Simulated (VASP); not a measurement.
**LaNi2As2: structure and properties in VASP**

Aim: relax LaNi2As2 with PBEsol + U, compute its properties on that cell and hold them against experiment. The steps: magnetic start: ferromagnetic, magnetic start: antiferromagnetic within the cell, magnetic start: antiferromagnetic, q = (0, 0, 1/2), magnetic start: antiferromagnetic, q = (1/2, 1/2, 1/2), magnetic start: antiferromagnetic, q = (1/2, 0, 0), the orders side by side, full relaxation (PBEsol + U), second relaxation, density, ELF and potential (PBEsol + U), band structure (PBEsol + U), density of states (PBEsol + U), vibrations at Γ (PBEsol + U), volume scan with PBEsol + U, fit for PBEsol + U, electric field gradients (PBEsol + U) and bands along the symmetry lines (PBEsol + U) with a changed input. The start is a computed cell from the Materials Project.

Program: VASP 6.6.1. Level of theory: PBEsol, DFT+U (Ni d 4 eV), spin-polarised from a ferromagnetic start; plane waves and PAW (La, Ni, As), in the first sound run; inputs show where later runs differ. Results are calculated unless marked as measured.

**What experiment says.**

For LaNi2As2, tetragonal ThCr2Si2-type (bulk crystal), “Conventional type-II superconductivity in locally non-centrosymmetric LaRh2As2 single crystals” (2022, arxiv:2204.07740) quotes earlier work: lattice constant c 9.93 Å [Literature value quoted for comparison; compound has two polymorphs].

Most raw output is cut from this account.

**1. Set-up**

Symmetry: I4/mmm, No. 139, tetragonal system. The conventional cell has a = 4.111 Å, b = 4.111 Å, c = 10.036 Å, α = 90.00°, β = 90.00°, γ = 90.00°. La has 10 As at 3.22 to 3.63 Å and 8 Ni at 3.24 Å nearest. Nearest to Ni lie 4 As at 2.34 Å and 4 Ni at 2.91 Å and 4 La at 3.24 Å. Nearest to As lie 4 Ni at 2.34 Å and 5 As at 2.77 to 3.67 Å and 5 La at 3.22 to 3.63 Å. Farther neighbours are not listed.

Coordinates:

```cif
data_structure
_symmetry_space_group_name_H-M 'P 1'
_symmetry_Int_Tables_number 1
_cell_length_a 5.7992
_cell_length_b 5.7992
_cell_length_c 5.7992
_cell_angle_alpha 138.485
_cell_angle_beta 138.485
_cell_angle_gamma 60.161
_cell_volume 84.80
loop_
_atom_site_label
_atom_site_type_symbol
_atom_site_fract_x
_atom_site_fract_y
_atom_site_fract_z
_atom_site_occupancy
La1 La 0.00000 0.00000 0.00000 1
Ni2 Ni 0.25000 0.75000 0.50000 1
Ni3 Ni 0.75000 0.25000 0.50000 1
As4 As 0.63816 0.63816 0.00000 1
As5 As 0.36184 0.36184 0.00000 1
```

**2. Magnetic start: ferromagnetic**

The properties of a magnet depend on its order, so a few collinear patterns are compared first on the cell as listed, beginning with all moments parallel. PBEsol restores the gradient expansion of exchange and is tuned for the cells of solids. A Hubbard U penalises fractional filling of the localised shell, which semilocal functionals favour.

INCAR reads:

```
SYSTEM = LaNi2As2
PREC = Accurate
ENCUT = 400
EDIFF = 1E-06
NELM = 150
ISMEAR = 1
SIGMA = 0.2
LREAL = .FALSE.
ALGO = Normal
GGA = PS
NBANDS = 31
ISPIN = 2
MAGMOM = 0 1 1 0 0
LDAU = .TRUE.
LDAUTYPE = 2
LDAUL = -1 2 -1
LDAUU = 0 4 0
LDAUJ = 0 0 0
LDAUPRINT = 1
LASPH = .TRUE.
LMAXMIX = 6
AMIX = 0.2
BMIX = 1E-04
AMIX_MAG = 0.8
BMIX_MAG = 1E-04
LORBIT = 11
LWAVE = .FALSE.
LCHARG = .FALSE.
KPAR = 8
ISIF = 2
```

POSCAR reads:

```
LaNi2As2
1.0
   -2.0553376152      2.0553376152      5.0182108307
    2.0553376152     -2.0553376152      5.0182108307
    2.0553376152      2.0553376152     -5.0182108307
La Ni As
1 2 2
Direct
    0.0000000000      0.0000000000      0.0000000000
    0.2500000000      0.7500000000      0.5000000000
    0.7500000000      0.2500000000      0.5000000000
    0.6381608600      0.6381608600      0.0000000000
    0.3618391400      0.3618391400      0.0000000000
```

KPOINTS reads:

```
Automatic mesh
0
Gamma
8 8 8
0 0 0
```

Potentials, in the order of the species: La, Ni and As (PBE family, release 64).

Command:

```
$ mpirun -np 8 vasp_std
```

Run time: 87 s. Hardware: 8 MPI ranks of Intel Xeon Platinum 8259CL at 2.50GHz (Skylake/Cascade Lake), shared host; peak memory 3.4 GiB.

A U on the itinerant d states of such a compound is hard to justify; it moves the bands at the Fermi level. The PAW data sets were made with PBE, which is usual practice but a small mismatch for other functionals. At this level the cell is under a tension of 4.2 GPa, so at these settings it is away from equilibrium.

This step gave:

| Property | Result |
| --- | --- |
| SCF cycles | 20 |
| electrons | 41 |
| bands | 31 |
| irreducible k-points | 59 |
| symmetry operations | 16 |
| free energy (TOTEN) | -27.53 eV |
| energy at zero smearing | -27.54 eV |
| Fermi energy | 8.764 eV |
| pressure | -4.161 GPa |
| metallic, judged on the points sampled | yes |

The spin moment in the PAW sphere vanishes on all atoms.

The moments fall under 0.1 μB, and the mesh shows no gap.

**3. Magnetic start: antiferromagnetic within the cell**

This step: PBEsol, DFT+U (Ni d 4 eV), spin-polarised from an antiferromagnetic start; plane waves and PAW (La, Ni, As) (VASP 6.6.1).

Next, a pattern with opposite moments.

Changes to INCAR since step 2:

```diff
@@ -10,5 +10,5 @@
 GGA = PS
-NBANDS = 31
+NBANDS = 29
 ISPIN = 2
-MAGMOM = 0 1 1 0 0
+MAGMOM = 0 1 -1 0 0
 LDAU = .TRUE.
```

POSCAR is that of step 2.

KPOINTS is that of step 2.

Command:

```
$ mpirun -np 8 vasp_std
```

It took 83 s on 8 MPI ranks; peak memory 3.3 GiB.

At this level the cell is under a tension of 4.3 GPa, so at these settings it is away from equilibrium.

This step gave:

* SCF cycles: 19
* bands: 29
* pressure: -4.280 GPa

The energy lies +0.0 meV an atom from the first pattern, and both runs end without moments, so a difference comes from cell, mesh or thresholds alone. The moments fall under 0.1 μB, and the mesh shows no gap.

**4. Magnetic start: antiferromagnetic, q = (0, 0, 1/2)**

System of this step: LaNi2As2. The structure is tetragonal, space group I4/mmm (No. 139). The conventional cell has a = 4.111 Å, b = 4.111 Å, c = 10.036 Å, α = 90.00°, β = 90.00°, γ = 90.00°. Nearest to La lie 10 As at 3.22 to 3.63 Å and 8 Ni at 3.24 Å. Nearest to Ni lie 4 As at 2.34 Å and 4 Ni at 2.91 Å and 4 La at 3.24 Å. Nearest to As lie 4 Ni at 2.34 Å and 5 As at 2.77 to 3.67 Å and 5 La at 3.22 to 3.63 Å. Farther neighbours are not listed.

Next, a pattern with opposite moments, which needs a doubled cell; q is given in the reciprocal vectors of the primitive cell.

Changes to INCAR since step 3:

```diff
@@ -10,5 +10,5 @@
 GGA = PS
-NBANDS = 29
+NBANDS = 56
 ISPIN = 2
-MAGMOM = 0 1 -1 0 0
+MAGMOM = 0 0 1 -1 1 -1 0 0 0 0
 LDAU = .TRUE.
```

POSCAR reads:

```
LaNi2As2
1.0
   -2.0553376152      2.0553376152      5.0182108307
    2.0553376152     -2.0553376152      5.0182108307
    4.1106752304      4.1106752304    -10.0364216614
La Ni As
2 4 4
Direct
    0.0000000000      0.0000000000      0.0000000000
    0.0000000000      0.0000000000      0.5000000000
    0.2500000000      0.7500000000      0.2500000000
    0.2500000000      0.7500000000      0.7500000000
    0.7500000000      0.2500000000      0.2500000000
    0.7500000000      0.2500000000      0.7500000000
    0.6381608600      0.6381608600      0.0000000000
    0.6381608600      0.6381608600      0.5000000000
    0.3618391400      0.3618391400      0.0000000000
    0.3618391400      0.3618391400      0.5000000000
```

KPOINTS reads:

```
Automatic mesh
0
Gamma
6 6 6
0 0 0
```

Command:

```
$ mpirun -np 8 vasp_std
```

The job ended after 5.5 min (8 MPI ranks; peak memory 6.6 GiB; 44 min of CPU time).

Numbers from this step:

| Property | Result |
| --- | --- |
| SCF cycles | 22 |
| electrons | 82 |
| bands | 56 |
| irreducible k-points | 52 |
| symmetry operations | 8 |
| free energy (TOTEN) | -55.0744 eV |
| energy at zero smearing | -55.0752 eV |
| Fermi energy | 8.775 eV |
| pressure | -4.227 GPa |

The spin moment in the PAW sphere vanishes on all atoms.

The energy lies -0.4 meV an atom from the first pattern, and both runs end without moments, so a difference comes from cell, mesh or thresholds alone. The moments fall under 0.1 μB, and the mesh shows no gap.

**5. Magnetic start: antiferromagnetic, q = (1/2, 1/2, 1/2)**

INCAR is that of step 4.

POSCAR reads:

```
LaNi2As2
1.0
   -4.1106752304      4.1106752304     10.0364216614
    0.0000000000      0.0000000000     10.0364216614
    0.0000000000      4.1106752304      0.0000000000
La Ni As
2 4 4
Direct
    0.0000000000      0.0000000000      0.0000000000
    0.5000000000      0.0000000000      0.0000000000
    0.5000000000      0.7500000000      0.5000000000
    0.0000000000      0.7500000000      0.5000000000
    0.0000000000      0.2500000000      0.5000000000
    0.5000000000      0.2500000000      0.5000000000
    0.0000000000      0.6381608600      0.0000000000
    0.5000000000      0.6381608600      0.0000000000
    0.0000000000      0.3618391400      0.0000000000
    0.5000000000      0.3618391400      0.0000000000
```

KPOINTS reads:

```
Automatic mesh
0
Gamma
8 8 8
0 0 0
```

Command:

```
$ mpirun -np 8 vasp_std
```

It took 8.3 min on 8 MPI ranks; peak memory 8.4 GiB.

This step gave:

```
SCF cycles              : 21
irreducible k-points    : 75
symmetry operations     : 16
free energy (TOTEN)     : -55.0688 eV
energy at zero smearing : -55.0703 eV
Fermi energy            : 8.761 eV
pressure                : -4.152 GPa
```

The energy lies +0.0 meV an atom from the first pattern, and both runs end without moments, so a difference comes from cell, mesh or thresholds alone. The moments fall under 0.1 μB, and the mesh shows no gap.

**6. Magnetic start: antiferromagnetic, q = (1/2, 0, 0)**

INCAR is that of step 5.

POSCAR reads:

```
LaNi2As2
1.0
   -4.1106752304      4.1106752304     10.0364216614
    2.0553376152     -2.0553376152      5.0182108307
    2.0553376152      2.0553376152     -5.0182108307
La Ni As
2 4 4
Direct
    0.0000000000      0.0000000000      0.0000000000
    0.5000000000      0.0000000000      0.0000000000
    0.1250000000      0.7500000000      0.5000000000
    0.6250000000      0.7500000000      0.5000000000
    0.3750000000      0.2500000000      0.5000000000
    0.8750000000      0.2500000000      0.5000000000
    0.3190804300      0.6381608600      0.0000000000
    0.8190804300      0.6381608600      0.0000000000
    0.1809195700      0.3618391400      0.0000000000
    0.6809195700      0.3618391400      0.0000000000
```

KPOINTS is that of step 5.

Command:

```
$ mpirun -np 8 vasp_std
```

It took 14 min on 8 MPI ranks; peak memory 12 GiB; 1.7 h of CPU time.

This step gave:

```yaml
irreducible_k_points: 150
symmetry_operations: 4
free_energy_toten: -55.0714 eV
energy_at_zero_smearing: -55.0732 eV
fermi_energy: 8.771 eV
pressure: -4.248 GPa
```

The energy lies -0.2 meV an atom from the first pattern, and both runs end without moments, so a difference comes from cell, mesh or thresholds alone. The moments fall under 0.1 μB, and the mesh shows no gap.

**7. The orders side by side**

This step: collinear orders at PBEsol, DFT+U (Ni d 4 eV); plane waves and PAW (VASP 6.6.1).

No new run; the numbers come from the runs before.

Patterns, by row:

```csv
start,atoms,energy less that of the first (meV/atom),largest site moment (μB),end state
ferromagnetic,5,0,0,non-magnetic
antiferromagnetic within the cell,5,0,0,non-magnetic
"antiferromagnetic, q = (0, 0, 1/2)",10,-0.4,0,non-magnetic
"antiferromagnetic, q = (1/2, 1/2, 1/2)",10,0,0,non-magnetic
"antiferromagnetic, q = (1/2, 0, 0)",10,-0.2,0,non-magnetic
```

All patterns lost their moments. Runs that ended non-magnetic differ by up to 0.5 meV an atom among themselves, which can come from the unlike meshes of the cells or from a run that isn't fully settled. The session goes on with moments started at or near zero.

**8. Full relaxation (PBEsol + U)**

This step: PBEsol, DFT+U (Ni d 4 eV), zero-moment start; plane waves and PAW (La, Ni, As) (VASP 6.6.1).

System of this step: LaNi2As2. Symmetry: I4/mmm, No. 139, tetragonal system. Conventional cell: a = 4.111 Å, b = 4.111 Å, c = 10.036 Å, α = 90.00°, β = 90.00°, γ = 90.00°. Nearest to La lie 10 As at 3.22 to 3.63 Å and 8 Ni at 3.24 Å. Nearest to Ni lie 4 As at 2.34 Å and 4 Ni at 2.91 Å and 4 La at 3.24 Å. Nearest to As lie 4 Ni at 2.34 Å and 5 As at 2.77 to 3.67 Å and 5 La at 3.22 to 3.63 Å. Farther neighbours are not listed.

The start need not lie at this functional's minimum. ISIF = 3 frees volume, shape and positions, and EDIFFG sets the threshold on forces and stress at which the search stops.

Changes to INCAR since step 6:

```diff
@@ -10,5 +10,5 @@
 GGA = PS
-NBANDS = 56
+NBANDS = 29
 ISPIN = 2
-MAGMOM = 0 0 1 -1 1 -1 0 0 0 0
+MAGMOM = 0 -0 -0 0 0
 LDAU = .TRUE.
@@ -29,2 +29,5 @@
 KPAR = 8
-ISIF = 2
+IBRION = 2
+NSW = 60
+ISIF = 3
+EDIFFG = -0.01
```

POSCAR reads:

```
LaNi2As2
1.0
   -2.0553376152      2.0553376152      5.0182108307
    2.0553376152     -2.0553376152      5.0182108307
    2.0553376152      2.0553376152     -5.0182108307
La Ni As
1 2 2
Direct
    0.0000000000      0.0000000000      0.0000000000
    0.2500000000      0.7500000000      0.5000000000
    0.7500000000      0.2500000000      0.5000000000
    0.6381608600      0.6381608600      0.0000000000
    0.3618391400      0.3618391400      0.0000000000
```

KPOINTS is that of step 6.

Command:

```
$ mpirun -np 8 vasp_std
```

Run time: 8.7 min. Hardware: 8 MPI ranks; peak memory 3.5 GiB.

This run allows spin, but its moments start at zero, where symmetry between the spins tends to hold them, which is where the search above led. Its electron count is odd, so without a moment it is a metal by construction. The run keeps the 16 symmetry operations of its start, so it cannot find a distortion of lower symmetry.

Step by step:

```csv
step,energy less that of the first step (eV),largest force (eV/Å),pressure (GPa),volume (Å³)
1,0.0000,0.0059,-4.20,84.80
2,-0.0074,0.3849,4.33,79.45
3,-0.0396,0.1978,0.06,81.94
4,-0.0396,0.2017,0.15,81.88
5,-0.0458,0.1037,0.04,81.71
6,-0.0479,0.0230,0.20,81.50
7,-0.0480,0.0005,0.24,81.53
8,-0.0478,0.0197,-0.38,81.84
9,-0.0480,0.0068,-0.01,81.63
```

```csv
"conventional cell, symmetrised",before,after,change
a (Å),4.111,4.085,-0.6 %
b (Å),4.111,4.085,-0.6 %
c (Å),10.036,9.783,-2.5 %
volume (Å³/atom),16.96,16.33,-3.7 %
```

The atoms that moved most (Å, as changes of fractional coordinates times the final cell):

```csv
atom,dx,dy,dz,length
As4,0.000,0.000,-0.017,0.017
As5,0.000,0.000,0.017,0.017
```

The relaxed structure:

```xyz
5
Lattice="-2.0425 2.0425 4.8916 2.0425 -2.0425 4.8916 2.0425 2.0425 -4.8916" Properties=species:S:1:pos:R:3 pbc="T T T"
La    0.0000    0.0000    0.0000
Ni    2.0425    0.0000    2.4458
Ni    0.0000    2.0425    2.4458
As    0.0000    0.0000    6.2260
As    0.0000    0.0000    3.5572
```

This step gave:

| Item | Value |
| --- | --- |
| electrons | 41 |
| bands | 29 |
| irreducible k-points | 59 |
| symmetry operations | 16 |
| free energy (TOTEN) | -27.58 eV |
| energy at zero smearing | -27.58 eV |
| Fermi energy | 9.220 eV |
| pressure | -0.006661 GPa |
| SCF cycles over all ionic steps | 95 |

It ends with a largest force of 0.007 eV/Å and a pressure of -0.01 GPa.

**9. Second relaxation**

The basis stayed that of the start cell while the cell moved. A rerun from the cell reached resets it; the error of the finite cutoff stays.

INCAR is that of step 8.

POSCAR reads:

```
LaNi2As2
1.0
   -2.0425096218      2.0425096218      4.8915894437
    2.0425096218     -2.0425096218      4.8915894437
    2.0425096218      2.0425096218     -4.8915894437
La Ni As
1 2 2
Direct
    0.0000000000      0.0000000000      0.0000000000
    0.2500000000      0.7500000000      0.5000000000
    0.7500000000      0.2500000000      0.5000000000
    0.6363968047      0.6363968047      0.0000000000
    0.3636031953      0.3636031953      0.0000000000
```

KPOINTS is that of step 8.

Command:

```
$ mpirun -np 8 vasp_std
```

Elapsed: 2.9 min, on 8 MPI ranks; peak memory 3.4 GiB; 21 min of CPU time.

Little changed from the start: no atom moved by 0.005 Å and no cell edge by 0.1 %.

This step gave:

```
free energy (TOTEN)             : -27.57 eV
Fermi energy                    : 9.231 eV
pressure                        : 0.02016 GPa
SCF cycles over all ionic steps : 33
```

It ends with a largest force of 0.002 eV/Å and a pressure of 0.02 GPa. The volume moved by only 0.08 %, so the volume is settled.

(Continued in part 2 of 3.)

[Lines on the potential files, build, host, timing and source positions are cut from VASP's logs without a mark.]

[Logs are printed without paths, hosts, clocks, repeated set-up lines and the standing remarks that a program may print on its own settings, such as how far it seeks lower states.]

[Hosts, paths, dates, database ids (printed as entryN), source tags and the programs' standing remarks are cut or masked in the printed files.]

[A measured line is paired with the nearest computed mode of its activity, which favours agreement.]

[In band tables of VASP the shares of atoms and orbitals are scaled to a sum of 1 inside the atoms' spheres.]
